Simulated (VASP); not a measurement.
# VRu (P4/mmm) in VASP: single point with PBE

Aim: the single point of VRu with PBE.

Everything below comes from runs of VASP 6.6.1. Logs are shortened: lines on timing, memory, paths and dates and some standing lists are left out, and cuts for length are marked.

## Step 1: The crystal as given

The structure is tetragonal, space group P4/mmm (No. 123). Conventional cell: a = 2.970 Å, b = 2.970 Å, c = 3.100 Å, α = 90.00°, β = 90.00°, γ = 90.00°. Ru (site symmetry 4/mmm) has 8 V at 2.61 Å and 4 Ru at 2.97 Å as nearest neighbours. V (site symmetry 4/mmm) is surrounded by 8 Ru at 2.61 Å and 4 V at 2.97 Å.

## Step 2: Single point, PBE

INCAR reads:

```
SYSTEM = VRu
ALGO = Normal
EDIFF = 1E-7
ENCUT = 520
GGA = PE
ISIF = 2
ISMEAR = -1
LASPH = .TRUE.
LCHARG = .TRUE.
LELF = .TRUE.
LREAL = .FALSE.
LVHAR = .TRUE.
LWAVE = .FALSE.
NBANDS = 20
NELM = 100
PREC = Accurate
SIGMA = 0.1
```

KPOINTS reads:

```
k-points
0
G
  10 10 10
  0 0 0
```

POSCAR reads:

```
VRu
1.0
    2.9700150000      0.0000000000      0.0000000000
    0.0000000000      2.9700150000      0.0000000000
    0.0000000000      0.0000000000      3.1004550000
Ru V
1 1
Direct
    0.0000000000      0.0000000000      0.0000000000
    0.5000000000      0.5000000000      0.5000000000
```

Potentials or basis: VASP PAW PBE potentials, release 64 (Ru_pv, V_sv).

On the command line:

```console
$ cat potpaw_PBE.64/Ru_pv/POTCAR potpaw_PBE.64/V_sv/POTCAR > POTCAR
$ mpirun -np 1 vasp_std > vasp.out
```

OUTCAR:

```text
SYSTEM = VRu
   EDIFF = 1E-7
   ENCUT = 520
   GGA = PE
   ISIF = 2
   ISMEAR = -1
   LASPH = .TRUE.
   LREAL = .FALSE.
   NELM = 100
   PREC = Accurate

 ion  position               nearest neighbor table
   1  0.000  0.000  0.000-   2 2.61   2 2.61   2 2.61   2 2.61   2 2.61   2 2.61   2 2.61   2 2.61

   2  0.500  0.500  0.500-   1 2.61   1 2.61   1 2.61   1 2.61   1 2.61   1 2.61   1 2.61   1 2.61

  LATTYP: Found a simple tetragonal cell.
 ALAT       =     2.9700150000
 C/A-ratio  =     1.0439189701

  Lattice vectors:

 A1 = (   2.9700150000,   0.0000000000,   0.0000000000)
 A2 = (   0.0000000000,   2.9700150000,   0.0000000000)
 A3 = (   0.0000000000,   0.0000000000,   3.1004550000)

Analysis of symmetry for initial positions (statically):
=====================================================================
 Subroutine PRICEL returns:
 Original cell was already a primitive cell.

 Routine SETGRP: Setting up the symmetry group for a
 simple tetragonal supercell.

 Subroutine GETGRP returns: Found 16 space group operations
 (whereof 16 operations were pure point group operations)
 out of a pool of 16 trial point group operations.

The static configuration has the point symmetry D_4h.

Analysis of symmetry for dynamics (positions and initial velocities):
=====================================================================
 Subroutine PRICEL returns:
 Original cell was already a primitive cell.

 Routine SETGRP: Setting up the symmetry group for a
 simple tetragonal supercell.

 Subroutine GETGRP returns: Found 16 space group operations
 (whereof 16 operations were pure point group operations)
 out of a pool of 16 trial point group operations.

The dynamic configuration has the point symmetry D_4h.

 Subroutine INISYM returns: Found 16 space group operations
 (whereof 16 operations are pure point group operations),
 and found     1 'primitive' translations

----------------------------------------------------------------------------------------

                                     Primitive cell

  volume of cell :      27.3491

  direct lattice vectors                    reciprocal lattice vectors
     2.970015000  0.000000000  0.000000000     0.336698636  0.000000000  0.000000000
     0.000000000  2.970015000  0.000000000     0.000000000  0.336698636  0.000000000
     0.000000000  0.000000000  3.100455000     0.000000000  0.000000000  0.322533306

  length of vectors
     2.970015000  2.970015000  3.100455000     0.336698636  0.336698636  0.322533306

  position of ions in fractional coordinates (direct lattice)
     0.000000000  0.000000000  0.000000000
     0.500000000  0.500000000  0.500000000

  ion indices of the primitive-cell ions
   primitive index   ion index
                 1           1
                 2           2

----------------------------------------------------------------------------------------

 KPOINTS: k-points

Automatic generation of k-mesh.
 Grid dimensions read from file:
 generate k-points for:   10   10   10

 Generating k-lattice:

  Cartesian coordinates                     Fractional coordinates (reciprocal lattice)
     0.033669864  0.000000000  0.000000000     0.100000000  0.000000000  0.000000000
     0.000000000  0.033669864  0.000000000     0.000000000  0.100000000  0.000000000
     0.000000000  0.000000000  0.032253331     0.000000000  0.000000000  0.100000000

  Length of vectors
     0.033669864  0.033669864  0.032253331

  Shift w.r.t. Gamma in fractional coordinates (k-lattice)
     0.000000000  0.000000000  0.000000000

 Subroutine IBZKPT returns following result:
 ===========================================

 Found    126 irreducible k-points:

 Following reciprocal coordinates:
            Coordinates               Weight
  0.000000  0.000000  0.000000      1.000000
  0.100000  0.000000  0.000000      4.000000
  0.200000  0.000000  0.000000      4.000000
  0.300000  0.000000  0.000000      4.000000
  0.400000  0.000000  0.000000      4.000000
  0.500000  0.000000  0.000000      2.000000
[... 16 lines left out ...]
  0.100000  0.000000  0.100000      8.000000
  0.200000  0.000000  0.100000      8.000000
 [... further k-points ...]
   k-points           NKPTS =    126   k-points in BZ     NKDIM =    126   number of bands    NBANDS=     20
   number of dos      NEDOS =    301   number of ions     NIONS =      2
   total plane-waves  NPLWV =  13824
   dimension x,y,z NGX =    24 NGY =   24 NGZ =   24
   dimension x,y,z NGXF=    48 NGYF=   48 NGZF=   48
   ions per type =               1   1
   NGX,Y,Z   is equivalent  to a cutoff of  13.43, 13.43, 12.87 a.u.
   NGXF,Y,Z  is equivalent  to a cutoff of  26.87, 26.87, 25.74 a.u.
 SYSTEM =  VRu
   PREC   = accura    normal or accurate (medium, high low for compatibility)
   ISTART =      0    job   : 0-new  1-cont  2-samecut
   ICHARG =      2    charge: 1-file 2-atom 10-const
   ISPIN  =      1    spin polarized calculation?
   LNONCOLLINEAR =      F non collinear calculations
   LSORBIT =      F    spin-orbit coupling
   LASPH  =      T    aspherical Exc in radial PAW
   ENCUT  =  520.0 eV  38.22 Ry    6.18 a.u.   5.52  5.52  5.76*2*pi/ulx,y,z
   NELM   =    100;   NELMIN=  2; NELMDL= -5     # of ELM steps
   EDIFF  = 0.1E-06   stopping-criterion for ELM
   LREAL  =      F    real-space projection
   EDIFFG = 0.1E-05   stopping-criterion for IOM
   NSW    =      0    number of steps for IOM
   IBRION =     -1    ionic relax: 0-MD 1-quasi-New 2-CG
   NFREE  =      0    steps in history (QN), initial steepest desc. (CG)
   ISIF   =      2    stress and relaxation
   ISYM   =      2    0-nonsym 1-usesym 2-fastsym
   POTIM  = 0.5000    time-step for ionic-motion
   TEBEG  =    0.0;   TEEND  =   0.0 temperature during run
   PSTRESS=    0.0 pullay stress
   NELECT =      27.0000    total number of electrons
   NUPDOWN=      -1.0000    fix difference up-down
   EMIN   =  10.00;   EMAX   =-10.00  energy-range for DOS
   EFERMI =   0.00;   METHOD = LEGACY
   ISMEAR =    -1;   SIGMA  =   0.10  broadening in eV -4-tet -1-fermi 0-gaus
   EFERMI_NEDOS =   21; number of points for ismear=-14 and -15
   IALGO  =     38    algorithm
   IMIX   =      4    mixing-type and parameters
     AMIX     =   0.40;   BMIX     =  1.00
     AMIX_MAG =   1.60;   BMIX_MAG =  1.00
  volume/ion in A,a.u.               =      13.67        92.28
  Fermi-wavevector in a.u.,A,eV,Ry     =   1.630103  3.080449 36.153910  2.657237
  Thomas-Fermi vector in A             =   2.722460
   LORBIT       =      0    0 simple, 1 ext, 2 COOP (PROOUT), +10 PAW based schemes
   GGA     = PE    functional components
   LHFCALC =     F    Hartree Fock is set to
   AEXX    =    0.0000 exact exchange contribution
   IVDW    =     0    specifies the selected vdW correction
   LEPSILON=     F    determine dielectric tensor
   LRPA    =     F    only Hartree local field effects (RPA)
 non-spin polarized calculation
  energy-cutoff  :      520.00
  volume of cell :       27.35
 maximum number of plane-waves:       759
 NGX is ok and might be reduce to    24
   NGX = 11   NGY = 11   NGZ = 11

 number of electron      27.0000005 magnetization

 Free energy of the ion-electron system (eV)
  ---------------------------------------------------
  ext. energy  EPLUGINS =         0.00000000
  ---------------------------------------------------
  free energy    TOTEN  =       -18.71819036 eV

  energy without entropy =      -18.61081824  energy(sigma->0) =      -18.66450430

 E-fermi :  11.7347     XC(G=0): -13.4595

 val. band max:       11.7254904359   @ k =   0.4000   0.0000   0.5000
 cond. band min:      11.7380154509   @ k =   0.0000   0.0000   0.4000
 fundamental gap:      0.0125250149
 Fermi energy:        11.7347315727

 k-point     1 :       0.0000    0.0000    0.0000
  band No.  band energies     occupation
      1     -53.1049      2.00000
      2     -31.4215      2.00000
      3     -31.3463      2.00000
      4     -31.3463      2.00000
      5     -26.8573      2.00000
      6     -26.8257      2.00000
[... 12 lines left out ...]
     19      20.0437      0.00000
     20      21.3893      0.00000

 k-point     2 :       0.1000    0.0000    0.0000
  band No.  band energies     occupation
      1     -53.1034      2.00000
      2     -31.4177      2.00000
      3     -31.3644      2.00000
      4     -31.3430      2.00000
      5     -26.8591      2.00000
      6     -26.8457      2.00000
[... 12 lines left out ...]
     19      20.5619      0.00000
     20      20.6777      0.00000

 k-point     3 :       0.2000    0.0000    0.0000
  band No.  band energies     occupation
      1     -53.0996      2.00000
      2     -31.4117      2.00000
      3     -31.4076      2.00000
      4     -31.3342      2.00000
      5     -26.8979      2.00000
      6     -26.8639      2.00000
[... 12 lines left out ...]
     19      18.7660      0.00000
     20      22.2207      0.00000

 k-point     4 :       0.3000    0.0000    0.0000
  band No.  band energies     occupation
      1     -53.0949      2.00000
      2     -31.4699      2.00000
      3     -31.3951      2.00000
      4     -31.3233      2.00000
      5     -26.9619      2.00000
      6     -26.8698      2.00000
[... 12 lines left out ...]
     19      16.8255      0.00000
     20      22.0485      0.00000

 k-point     5 :       0.4000    0.0000    0.0000
  band No.  band energies     occupation
      1     -53.0910      2.00000
      2     -31.5165      2.00000
      3     -31.3850      2.00000
      4     -31.3145      2.00000
      5     -27.0132      2.00000
      6     -26.8747      2.00000
[... 12 lines left out ...]
     19      15.1848      0.00000
     20      22.0484      0.00000
[... 353 lines left out ...]
      6     -26.9570      2.00000
[... 12 lines left out ...]
     19      14.4350      0.00000
     20      20.9961      0.00000

 k-point    22 :       0.0000    0.0000    0.1000
  band No.  band energies     occupation
      1     -53.1042      2.00000
      2     -31.4319      2.00000
      3     -31.3436      2.00000
      4     -31.3436      2.00000
      5     -26.8720      2.00000
      6     -26.8275      2.00000
[... 12 lines left out ...]
     19      19.3067      0.00000
     20      21.9129      0.00000

 k-point    23 :       0.1000    0.0000    0.1000
  band No.  band energies     occupation
      1     -53.1027      2.00000
      2     -31.4290      2.00000
      3     -31.3619      2.00000
      4     -31.3404      2.00000
      5     -26.8750      2.00000
      6     -26.8445      2.00000
[... 12 lines left out ...]
     19      19.8451      0.00000
     20      21.1014      0.00000

 k-point    24 :       0.2000    0.0000    0.1000
  band No.  band energies     occupation
      1     -53.0987      2.00000
      2     -31.4249      2.00000
      3     -31.4063      2.00000
      4     -31.3320      2.00000
      5     -26.9025      2.00000
      6     -26.8694      2.00000
[... 12 lines left out ...]
     19      19.0690      0.00000
     20      21.4276      0.00000

 [... further k-points ...]

------------------------ aborting loop because EDIFF is reached ----------------------------------------

  FORCE on cell =-STRESS in cart. coord.  units (eV):
  Direction    XX          YY          ZZ          XY          YZ          ZX
  --------------------------------------------------------------------------------------
  -------------------------------------------------------------------------------------
  Total       -0.0478831     -0.0478831     -0.5104028      0.0000000      0.0000000     -0.0000000
  in kB       -2.8051139     -2.8051139    -29.9006687      0.0000000      0.0000000     -0.0000000
  external PRESSURE =     -11.8369655 kB  Pullay stress =       0.0000000 kB

 VOLUME and BASIS-vectors are now :
 -----------------------------------------------------------------------------
  energy-cutoff  :      520.00
  volume of cell :       27.35
      direct lattice vectors                 reciprocal lattice vectors
     2.970015000  0.000000000  0.000000000     0.336698636  0.000000000  0.000000000
     0.000000000  2.970015000  0.000000000     0.000000000  0.336698636  0.000000000
     0.000000000  0.000000000  3.100455000     0.000000000  0.000000000  0.322533306

 POSITION                                       TOTAL-FORCE (eV/Angst)
 -----------------------------------------------------------------------------------
      0.00000      0.00000      0.00000         0.000000      0.000000      0.000000
      1.48501      1.48501      1.55023         0.000000      0.000000      0.000000
 -----------------------------------------------------------------------------------
    total drift:                                0.000000      0.000000     -0.000000

  FREE ENERGIE OF THE ION-ELECTRON SYSTEM (eV)
  ---------------------------------------------------
  free  energy   TOTEN  =       -18.7181903557 eV

  energy  without entropy=      -18.6108182360  energy(sigma->0) =      -18.66450430
```

Wall time 39 s (1 thread of AMD EPYC 9R45 (Zen 5), shared host); peak memory 0.16 GiB.

Results:

```
Free energy            : -18.7182 eV
Pressure               : -1.2 GPa
Band gap on the k mesh : none (metal or under the smearing width)
```
